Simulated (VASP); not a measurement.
# AlN: G0W0 on PBE, by k mesh and long-wave term of the screening

AlN, P6_3mc (no. 186), 4 atoms in the cell. PBE, GW; PAW potentials Al_GW, N_GW (PBE set).

| k mesh | Long-wave term of the screening | Quasiparticle gap on the mesh (eV) | Gap of the starting point on the mesh (eV) | Quasiparticle gap at the zone centre (eV) | Starting gap at the zone centre (eV) | Correction of the gap between the band edges on the mesh (eV) | Time (s) |
|---|---|---|---|---|---|---|---|
| 2 × 2 × 1 | perturbation theory (k.p) | 5.30 | 4.19 | 5.30 | 4.19 | 1.11 | 12 |
| 2 × 2 × 1 | finite differences along k (LPEAD) | 5.99 | 4.19 | 5.99 | 4.19 | 1.80 | 12 |
| 3 × 3 × 2 | perturbation theory (k.p) | 5.69 | 4.20 | 5.69 | 4.20 | 1.49 | 28 |
| 3 × 3 × 2 | finite differences along k (LPEAD) | ? | ? | ? | ? | ? | 30 |
| 4 × 4 × 2 | perturbation theory (k.p) | 5.77 | 4.22 | 5.77 | 4.22 | 1.56 | 51 |
| 4 × 4 × 2 | finite differences along k (LPEAD) | 5.84 | 4.22 | 5.84 | 4.22 | 1.62 | 56 |

What would be expected in the open row?

Answer: Quasiparticle gap on the mesh (eV): 5.87, Gap of the starting point on the mesh (eV): 4.20, Quasiparticle gap at the zone centre (eV): 5.87, Starting gap at the zone centre (eV): 4.20, Correction of the gap between the band edges on the mesh (eV): 1.67.

Limits: rows 1, 2: the gaps are those between levels on the 2 × 2 × 1 mesh, and the dielectric constant is that of this mesh, not the crystal's own; the mesh is coarse, so gaps may be off by 0.1 eV or more; rows 3, 4: the gaps are those between levels on the 3 × 3 × 2 mesh, and the dielectric constant is that of this mesh, not the crystal's own; the mesh is coarse, so gaps may be off by 0.1 eV or more; rows 5, 6: the gaps are those between levels on the 4 × 4 × 2 mesh, and the dielectric constant is that of this mesh, not the crystal's own.

## Input of the first row

INCAR.step1:
```
ALGO = Normal
EDIFF = 1E-8
ENCUT = 500
GGA = PE
ISMEAR = 0
LASPH = True
LCHARG = False
LREAL = False
LWAVE = True
NELM = 150
PREC = Accurate
SIGMA = 0.05
```

INCAR.step2, as INCAR.step1 but for:
```
- ALGO = Normal
- NELM = 150
+ ALGO = Exact
+ ISTART = 1
+ LOPTICS = True
+ NBANDS = 120
+ NELM = 1
```

INCAR.step3:
```
ALGO = EVGW0
ENCUT = 500
ENCUTGW = 130
GGA = PE
ISMEAR = 0
ISTART = 1
LASPH = True
LCHARG = False
LREAL = False
LWAVE = False
NBANDS = 120
NBANDSGW = 12
NELMGW = 1
NOMEGA = 50
OMEGAMAX = 20
PREC = Accurate
PRECFOCK = Fast
SIGMA = 0.05
```

KPOINTS:
```
k-points
0
Gamma
  2 2 1
```

POSCAR:
```
AlN
1.0
    3.1130000000      0.0000000000      0.0000000000
   -1.5565000000      2.6959370820      0.0000000000
    0.0000000000      0.0000000000      4.9810000000
Al N
2 2
Direct
    0.6666666667      0.3333333333      0.5000000000
    0.3333333333      0.6666666667      0.0000000000
    0.6666666667      0.3333333333      0.8800000000
    0.3333333333      0.6666666667      0.3800000000
```

Commands (each step's output is kept before the next begins):
```
cat potpaw_PBE.64/Al_GW/POTCAR potpaw_PBE.64/N_GW/POTCAR > POTCAR
cp INCAR.step1 INCAR
mpirun -np 4 vasp_std > vasp.out
cp INCAR.step2 INCAR
mpirun -np 4 vasp_std > vasp.out
cp INCAR.step3 INCAR
mpirun -np 4 vasp_std > vasp.out
```

Changes of the last row against the first:
```
(step 1)
+ KPAR = 4
(step 2)
+ LPEAD = True
+ KPAR = 4
(step 3)
+ KPAR = 4
(KPOINTS)
-  2 2 1
+  4 4 2
```

VASP 6.6.1 took 12 s on 4 cores (AMD EPYC 7R43 (Zen 3)), a shared host.
